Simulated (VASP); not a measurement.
# La36HO54 (a cell with a defect) in VASP: single point with PBE

Aim: the single point of La36HO54 (a cell with a defect) with PBE.

Program: VASP 6.6.1. These are calculated values, not measurements. Logs are shortened: lines on timing, memory, paths and dates and some standing lists are left out, and cuts for length are marked.

## (1) The cell of the first run

The cell holds a defect, 91 atoms: a = 11.822 Å, b = 11.822 Å, c = 12.376 Å, α = 90.00°, β = 90.00°, γ = 120.00°.

## (2) Single point, PBE

The input, INCAR:

```
SYSTEM = La36HO54
  ALGO = Normal
  EDIFF = 1E-6
  ENCUT = 520
  GGA = PE
  GGA_COMPAT = .FALSE.
  ISIF = 2
  ISMEAR = 0
  LASPH = .TRUE.
  LCHARG = .FALSE.
  LMAXMIX = 6
  LREAL = Auto
  LWAVE = .FALSE.
  NBANDS = 412
  NELECT = 720.0
  NELM = 200
  PREC = Accurate
  SIGMA = 0.01
```

The input, KPOINTS:

```
k-points
0
G
  1 1 1
  0 0 0
```

The input, POSCAR:

```
La36HO54
1.0
   11.8217180600     -0.0000000912      0.0000000000
   -5.9108589510     10.2379082006      0.0000000000
    0.0000000000      0.0000000000     12.3757188400
La O H
36 54 1
Direct
    0.2224898707      0.1116644593      0.3754136097
    0.1124166524      0.2217618753      0.1241353923
    0.2236198905      0.1105989498      0.8761240829
    0.1127847861      0.2215902050      0.6246875862
    0.2198526769      0.4452624548      0.3749961455
    0.1108260764      0.5578015370      0.1237630786
    0.2186330931      0.4436316638      0.8804668576
    0.1100254927      0.5573393767      0.6237448719
    0.2219227706      0.7779032615      0.3762699856
    0.1103148141      0.8880043312      0.1218440056
    0.2272927442      0.7795672719      0.8745180116
    0.1141653704      0.8889403635      0.6238730733
    0.5562600157      0.1122533691      0.3762072162
    0.4461187253      0.2238025514      0.1218279556
    0.5547007405      0.1069904685      0.8745660761
    0.4453222063      0.2200535436      0.6238833359
    0.5533499038      0.4407733365      0.3738192634
    0.4442264710      0.5560282432      0.1239087108
    0.5547470309      0.4433303700      0.8759164559
    0.4261749493      0.5395889395      0.6274659087
    0.5541179809      0.7798432693      0.3729332106
    0.4450134143      0.8891287492      0.1222419905
    0.5594872910      0.7748467879      0.8753132197
    0.4483974032      0.8859694948      0.6202766391
    0.8889227810      0.1142590204      0.3750370186
    0.7764346332      0.2233697103      0.1237690805
    0.8906638448      0.1156378669      0.8804332767
    0.7769065730      0.2241791735      0.6237089218
    0.8890477131      0.4451932924      0.3760898795
    0.7778813243      0.5563343005      0.1237371841
    0.8889737043      0.4452455009      0.8784157790
    0.7799894424      0.5541925053      0.6274361950
    0.8933570934      0.7807988168      0.3739080566
    0.7781011302      0.8899075200      0.1239667699
    0.8908930298      0.7795014822      0.8758368552
    0.7946761912      0.9081449668      0.6273655209
    0.2235767062      0.1106042404      0.1755263232
    0.1119552404      0.2221890088      0.3212018178
   -0.0004260842     -0.0032013224      0.0011910681
    0.2233937764      0.1108276113      0.6783215268
    0.1129661998      0.2213181784      0.8267014763
    0.0010115659      0.0056952344      0.5039025159
    0.2219296567      0.4452202127      0.1754527356
    0.1103454417      0.5568190117      0.3205647188
   -0.0003237784      0.3344760318     -0.0023153648
    0.2135583004      0.4406499830      0.6821160688
    0.1111640338      0.5581329201      0.8251502183
   -0.0010250335      0.3353679101      0.4961265163
    0.2229756429      0.7792403874      0.1773497956
    0.1113258697      0.8901950329      0.3230991522
   -0.0017412817      0.6686107652      0.0022609622
    0.2266849763      0.7798225083      0.6763153835
    0.1122063045      0.8879155636      0.8221098301
    0.0021551706      0.6670591922      0.5010039783
    0.5549694893      0.1112176387      0.1772656452
    0.4439779546      0.2227929735      0.3229916066
    0.3376392222     -0.0035867971     -0.0048478111
    0.5544335202      0.1075927776      0.6764377100
    0.4463160891      0.2220486723      0.8222069009
    0.3337931198      0.0004905675      0.4997434957
    0.5556576196      0.4449363534      0.1782884533
    0.4451735276      0.5562600475      0.3247919138
    0.3372730347      0.3345441860      0.0012326988
    0.5552264063      0.4449488357      0.6752955178
    0.4402342897      0.5532525896      0.8217725400
    0.3286973994      0.3333484965      0.5039391283
    0.5558790335      0.7782040441      0.1793277265
    0.4450468483      0.8891884251      0.3248181769
    0.3376902844      0.6701966843      0.0001479931
    0.5669059140      0.7673878829      0.6554967320
    0.4509542811      0.8832994365      0.8152959382
    0.3253298405      0.6603102121      0.5008038799
    0.8889756363      0.1122444173      0.1755088346
    0.7774028605      0.2238239872      0.3206155532
    0.6640911635     -0.0036443787      0.0000805440
    0.8937033236      0.1208041099      0.6820664693
    0.7761040576      0.2230527301      0.8251448997
    0.6739043859      0.0090483483      0.5010715088
    0.8882077195      0.4459606539      0.1769116660
    0.7764538090      0.5577526154      0.3256971350
    0.6657501142      0.3359709408      0.0021601927
    0.8889015382      0.4453440416      0.6792834483
    0.7776987807      0.5565204080      0.8232084651
    0.6670100507      0.3320814259      0.5011174869
    0.8892210874      0.7785172857      0.1784716053
    0.7778322801      0.8889564623      0.3249398197
    0.6649423022      0.6696408993     -0.0019845566
    0.8892723204      0.7789650762      0.6751532267
    0.7810075219      0.8940399212      0.8215869054
    0.6698390498      0.6640779668      0.4954399920
    0.6375929768      0.6966074663      0.5545358859
```

Potentials or basis: VASP PAW PBE potentials, release 64 (La, O, H).

The run is started by

```sh
> cat potpaw_PBE.64/La/POTCAR potpaw_PBE.64/O/POTCAR potpaw_PBE.64/H/POTCAR > POTCAR
> mpirun -np 1 vasp_gam > vasp.out
```

OUTCAR:

```text
SYSTEM = La36HO54
   EDIFF = 1E-6
   ENCUT = 520
   GGA = PE
   ISIF = 2
   ISMEAR = 0
   LASPH = .TRUE.
   LREAL = Auto
   NELECT = 720.0
   NELM = 200
   PREC = Accurate

 ion  position               nearest neighbor table
   1  0.222  0.112  0.375-  50 2.36  56 2.36  38 2.36  37 2.47  60 2.75  42 2.77  66 2.77
   2  0.112  0.222  0.124-  37 2.36  43 2.37  73 2.37  38 2.44  63 2.76  39 2.76  45 2.79
   3  0.224  0.111  0.876-  41 2.35  59 2.38  53 2.38  40 2.45  57 2.76  63 2.77  39 2.77
   4  0.113  0.222  0.625-  46 2.35  76 2.35  40 2.36  41 2.50  66 2.67  42 2.67  48 2.82
   5  0.220  0.445  0.375-  44 2.36  38 2.38  62 2.39  43 2.47  72 2.70  48 2.71  66 2.77
   6  0.111  0.558  0.124-  49 2.36  79 2.37  43 2.38  44 2.44  51 2.74  45 2.77  69 2.78
   7  0.219  0.444  0.880-  41 2.37  47 2.37  65 2.38  46 2.46  45 2.67  69 2.75  63 2.77
   8  0.110  0.557  0.624-  82 2.37  46 2.37  52 2.37  47 2.49  72 2.68  54 2.70  48 2.77
   9  0.222  0.778  0.376-  44 2.37  68 2.37  50 2.37  49 2.46  54 2.73  72 2.74  60 2.74
  10  0.110  0.888  0.122-  49 2.37  85 2.37  37 2.37  50 2.49  51 2.69  39 2.70  57 2.81
  11  0.227  0.780  0.875-  47 2.35  53 2.38  71 2.41  52 2.45  57 2.68  69 2.73
  12  0.114  0.889  0.624-  52 2.36  40 2.37  88 2.39  53 2.45  60 2.72  54 2.73  42 2.78
  13  0.556  0.112  0.376-  74 2.37  68 2.37  56 2.37  55 2.46  84 2.73  78 2.74  60 2.74
  14  0.446  0.224  0.122-  55 2.37  61 2.37  37 2.37  56 2.49  81 2.69  63 2.70  57 2.81
  15  0.555  0.107  0.875-  77 2.35  59 2.38  71 2.41  58 2.45  57 2.68  75 2.74
  16  0.445  0.220  0.624-  58 2.36  40 2.37  64 2.39  59 2.45  60 2.72  84 2.73  66 2.78
  17  0.553  0.441  0.374-  56 2.32  80 2.36  62 2.37  61 2.42  90 2.74  84 2.77  66 2.81
[... 58 lines left out ...]
  76  0.894  0.121  0.682-  36 2.28   4 2.35  28 2.37  27 2.46
  77  0.776  0.223  0.825-  15 2.35  31 2.37  27 2.37  28 2.49
  78  0.674  0.009  0.501-  28 2.68  25 2.70  13 2.74  24 2.74  36 2.76
  79  0.888  0.446  0.177-  30 2.35  26 2.37   6 2.37  29 2.47
  80  0.776  0.558  0.326-  33 2.36  17 2.36  29 2.39  30 2.50
  81  0.666  0.336  0.002-  14 2.69  30 2.71  19 2.73  26 2.74  31 2.75
  82  0.889  0.445  0.679-  32 2.32   8 2.37  28 2.37  31 2.46
  83  0.778  0.557  0.823-  19 2.37  35 2.37  31 2.38  32 2.42
  84  0.667  0.332  0.501-  28 2.70  13 2.73  16 2.73  29 2.75  32 2.76  17 2.77
  85  0.889  0.779  0.178-  10 2.37  30 2.37  34 2.38  33 2.42
  86  0.778  0.889  0.325-  21 2.37  33 2.37  25 2.39  34 2.49
  87  0.665  0.670  0.998-  23 2.64  34 2.74  18 2.74  35 2.76  19 2.77  30 2.79
  88  0.889  0.779  0.675-  36 2.37  32 2.38  12 2.39  35 2.48
  89  0.781  0.894  0.822-  23 2.37  27 2.38  35 2.39  36 2.41
  90  0.670  0.664  0.495-  91 0.99  17 2.74  33 2.74  32 2.78  21 2.81
  91  0.638  0.697  0.555-  90 0.99

  LATTYP: Found a hexagonal cell.
 ALAT       =    11.8217180600
 C/A-ratio  =     1.0468629667

  Lattice vectors:

 A1 = (  11.8217180600,  -0.0000000912,   0.0000000000)
 A2 = (  -5.9108589510,  10.2379082006,   0.0000000000)
 A3 = (   0.0000000000,   0.0000000000,  12.3757188400)

Analysis of symmetry for initial positions (statically):
=====================================================================
 Subroutine PRICEL returns:
 Original cell was already a primitive cell.

 Routine SETGRP: Setting up the symmetry group for a
 hexagonal supercell.

 Subroutine GETGRP returns: Found  1 space group operations
 (whereof  1 operations were pure point group operations)
 out of a pool of 24 trial point group operations.

The static configuration has the point symmetry C_1 .

Analysis of symmetry for dynamics (positions and initial velocities):
=====================================================================
[... 248 lines left out ...]
   total plane-waves  NPLWV = 777600
   dimension x,y,z NGX =    90 NGY =   90 NGZ =   96
   dimension x,y,z NGXF=   180 NGYF=  180 NGZF=  192
   ions per type =              36  54   1
   NGX,Y,Z   is equivalent  to a cutoff of  12.66, 12.66, 12.90 a.u.
   NGXF,Y,Z  is equivalent  to a cutoff of  25.31, 25.31, 25.79 a.u.
 SYSTEM =  La36HO54
   PREC   = accura    normal or accurate (medium, high low for compatibility)
   ISTART =      0    job   : 0-new  1-cont  2-samecut
   ICHARG =      2    charge: 1-file 2-atom 10-const
   ISPIN  =      1    spin polarized calculation?
   LNONCOLLINEAR =      F non collinear calculations
   LSORBIT =      F    spin-orbit coupling
   LASPH  =      T    aspherical Exc in radial PAW
   ENCUT  =  520.0 eV  38.22 Ry    6.18 a.u.  21.98 21.98 23.01*2*pi/ulx,y,z
   NELM   =    200;   NELMIN=  2; NELMDL= -5     # of ELM steps
   EDIFF  = 0.1E-05   stopping-criterion for ELM
   LREAL  =      T    real-space projection
   EDIFFG = 0.1E-04   stopping-criterion for IOM
   NSW    =      0    number of steps for IOM
   IBRION =     -1    ionic relax: 0-MD 1-quasi-New 2-CG
   NFREE  =      0    steps in history (QN), initial steepest desc. (CG)
   ISIF   =      2    stress and relaxation
   ISYM   =      2    0-nonsym 1-usesym 2-fastsym
   POTIM  = 0.5000    time-step for ionic-motion
   TEBEG  =    0.0;   TEEND  =   0.0 temperature during run
   PSTRESS=    0.0 pullay stress
   NELECT =     720.0000    total number of electrons
   NUPDOWN=      -1.0000    fix difference up-down
   EMIN   =  10.00;   EMAX   =-10.00  energy-range for DOS
   EFERMI =   0.00;   METHOD = LEGACY
   ISMEAR =     0;   SIGMA  =   0.01  broadening in eV -4-tet -1-fermi 0-gaus
   EFERMI_NEDOS =   21; number of points for ismear=-14 and -15
   IALGO  =     38    algorithm
   IMIX   =      4    mixing-type and parameters
     AMIX     =   0.40;   BMIX     =  1.00
     AMIX_MAG =   1.60;   BMIX_MAG =  1.00
  volume/ion in A,a.u.               =      16.46       111.08
  Fermi-wavevector in a.u.,A,eV,Ry     =   1.282424  2.423430 22.376289  1.644611
  Thomas-Fermi vector in A             =   2.414736
   LORBIT       =      0    0 simple, 1 ext, 2 COOP (PROOUT), +10 PAW based schemes
   GGA     = PE    functional components
   LHFCALC =     F    Hartree Fock is set to
   AEXX    =    0.0000 exact exchange contribution
   IVDW    =     0    specifies the selected vdW correction
   LEPSILON=     F    determine dielectric tensor
   LRPA    =     F    only Hartree local field effects (RPA)
 non-spin polarized calculation
 Gauss-broadening in eV      SIGMA  =   0.01
  energy-cutoff  :      520.00
  volume of cell :     1497.83
 maximum number of plane-waves:     20145
 NGX is ok and might be reduce to    90
   NGX = 43   NGY = 43   NGZ = 47

 number of electron     719.9999960 magnetization

 Free energy of the ion-electron system (eV)
  ---------------------------------------------------
  ext. energy  EPLUGINS =         0.00000000
  ---------------------------------------------------
  free energy    TOTEN  =      -763.68458313 eV

  energy without entropy =     -763.68458313  energy(sigma->0) =     -763.68458313

 E-fermi :   5.8480     XC(G=0): -10.3784

 val. band max:        5.7912524040   @ k =   0.0000   0.0000   0.0000
 cond. band min:       9.6407922941   @ k =   0.0000   0.0000   0.0000
 fundamental gap:      3.8495398900
 Fermi energy:         5.8480262331

 k-point     1 :       0.0000    0.0000    0.0000
  band No.  band energies     occupation
      1     -24.0432      2.00000
      2     -23.9643      2.00000
      3     -23.9506      2.00000
      4     -23.9220      2.00000
      5     -23.9197      2.00000
      6     -23.9123      2.00000
[... 364 lines left out ...]
    371      10.0754      0.00000
    372      10.1724      0.00000
 [bands above 372 left out]

------------------------ aborting loop because EDIFF is reached ----------------------------------------

  FORCE on cell =-STRESS in cart. coord.  units (eV):
  Direction    XX          YY          ZZ          XY          YZ          ZX
  --------------------------------------------------------------------------------------
  -------------------------------------------------------------------------------------
  Total       -9.0842490     -6.1125035     -9.0460374      2.5666237     -0.7691658      1.3519702
  in kB       -9.7171152     -6.5383391     -9.6762415      2.7454309     -0.8227507      1.4461570
  external PRESSURE =      -8.6438986 kB  Pullay stress =       0.0000000 kB

 VOLUME and BASIS-vectors are now :
 -----------------------------------------------------------------------------
  energy-cutoff  :      520.00
  volume of cell :     1497.83
      direct lattice vectors                 reciprocal lattice vectors
    11.821718060 -0.000000091  0.000000000     0.084590074  0.048838101  0.000000000
    -5.910858951 10.237908201  0.000000000     0.000000001  0.097676203  0.000000000
     0.000000000  0.000000000 12.375718840     0.000000000  0.000000000  0.080803387

 POSITION                                       TOTAL-FORCE (eV/Angst)
 -----------------------------------------------------------------------------------
      1.97018      1.14321      4.64601         0.006385     -0.003595     -0.022643
      0.01815      2.27038      1.53626         0.007606     -0.004481      0.014125
      1.98984      1.13230     10.84267        -0.002016      0.000411     -0.003625
      0.02352      2.26862      7.73096         0.003831     -0.006002      0.018982
     -0.03285      4.55856      4.64085         0.009071     -0.002150     -0.009593
     -1.98693      5.71072      1.53166        -0.004543     -0.000692      0.012023
[... 83 lines left out ...]
      3.99338      6.79877      6.13143         0.085993     -0.046787     -0.088134
      3.41990      7.13180      6.86278        -0.062698      0.036453      0.070480
 -----------------------------------------------------------------------------------
    total drift:                                0.015711     -0.005371     -0.009152

  FREE ENERGIE OF THE ION-ELECTRON SYSTEM (eV)
  ---------------------------------------------------
  free  energy   TOTEN  =      -763.6845831280 eV

  energy  without entropy=     -763.6845831280  energy(sigma->0) =     -763.68458313
```

Run time: 86 min. Hardware: 1 thread of Intel Xeon 8259CL, shared host; peak memory 1.5 GiB.

What came out:

| Item | Value |
| --- | --- |
| Free energy | -763.6846 eV |
| Largest force | 0.132 eV/Å |

Forces on the atoms (eV/Å):
```
La   0.006 -0.004 -0.023
La   0.008 -0.004  0.014
La  -0.002  0.000 -0.004
La   0.004 -0.006  0.019
La   0.009 -0.002 -0.010
La  -0.005 -0.001  0.012
La   0.002 -0.007 -0.019
La   0.004 -0.001  0.017
La  -0.003  0.007 -0.016
La  -0.002  0.005  0.024
La  -0.001  0.007 -0.008
La  -0.006  0.002  0.015
La  -0.006  0.000 -0.013
La  -0.006  0.000  0.022
La  -0.004 -0.003 -0.010
La  -0.006  0.010  0.017
La   0.002  0.012 -0.006
La   0.005 -0.011  0.015
La  -0.006 -0.006 -0.018
La   0.000 -0.016  0.015
La  -0.002  0.001 -0.026
La  -0.010  0.003  0.019
La   0.001  0.004 -0.008
La   0.009 -0.006  0.014
La   0.006  0.000 -0.014
La   0.001  0.006  0.013
La   0.005 -0.004 -0.021
La  -0.001 -0.002  0.021
La  -0.008  0.004 -0.003
La   0.000  0.005  0.017
La  -0.003 -0.001 -0.021
La   0.002 -0.005  0.005
La  -0.006 -0.008 -0.011
La   0.015 -0.001  0.012
La   0.000  0.011 -0.013
La   0.012  0.010  0.022
O   -0.006  0.004 -0.013
O   -0.003  0.005  0.002
O   -0.002  0.000 -0.001
O   -0.002  0.003  0.003
O   -0.010  0.006  0.006
O   -0.004 -0.003  0.000
O   -0.001  0.001 -0.005
O    0.002  0.001  0.003
O    0.003  0.000  0.000
O   -0.001  0.006 -0.008
O   -0.003 -0.003  0.007
O    0.006 -0.003  0.000
O    0.007 -0.004 -0.005
O    0.008  0.001  0.008
O    0.002 -0.005 -0.005
O    0.004 -0.004 -0.001
O    0.004 -0.004  0.001
O    0.009  0.001  0.002
O    0.008 -0.005 -0.005
O    0.001 -0.004  0.008
O    0.002  0.001 -0.004
O    0.008 -0.003 -0.004
O    0.008 -0.004  0.000
O    0.004 -0.002  0.004
O   -0.007  0.002 -0.002
O   -0.006  0.009  0.006
O   -0.001  0.002 -0.002
O   -0.002  0.009 -0.005
O   -0.004  0.002  0.006
O   -0.001  0.001 -0.001
O   -0.002  0.005 -0.001
O    0.004 -0.001  0.012
O    0.003  0.003 -0.002
O   -0.016  0.006 -0.020
O   -0.003  0.001  0.000
O   -0.010  0.001 -0.009
O   -0.002 -0.001 -0.006
O   -0.002 -0.001  0.003
O   -0.005 -0.004  0.001
O   -0.004 -0.008 -0.007
O    0.003  0.004  0.008
O   -0.007  0.008 -0.010
O    0.004 -0.002 -0.006
O    0.001 -0.004  0.003
O    0.004  0.000 -0.003
O    0.001  0.001 -0.002
O    0.006 -0.003  0.007
O    0.003 -0.008  0.000
O   -0.005  0.006 -0.007
O   -0.013  0.003  0.006
O   -0.002 -0.003  0.006
O   -0.011  0.000 -0.007
O   -0.002  0.001  0.010
O    0.086 -0.047 -0.088
H   -0.063  0.036  0.070
```

Caveat: the k points lie up to 0.61 Å⁻¹ apart; the cell carries a net charge on a neutralising background, which shifts energy and pressure; the cell is charged against a uniform background, so pressure and absolute levels hang on convention; spin-orbit coupling is left out, which moves the levels of the heavy elements.
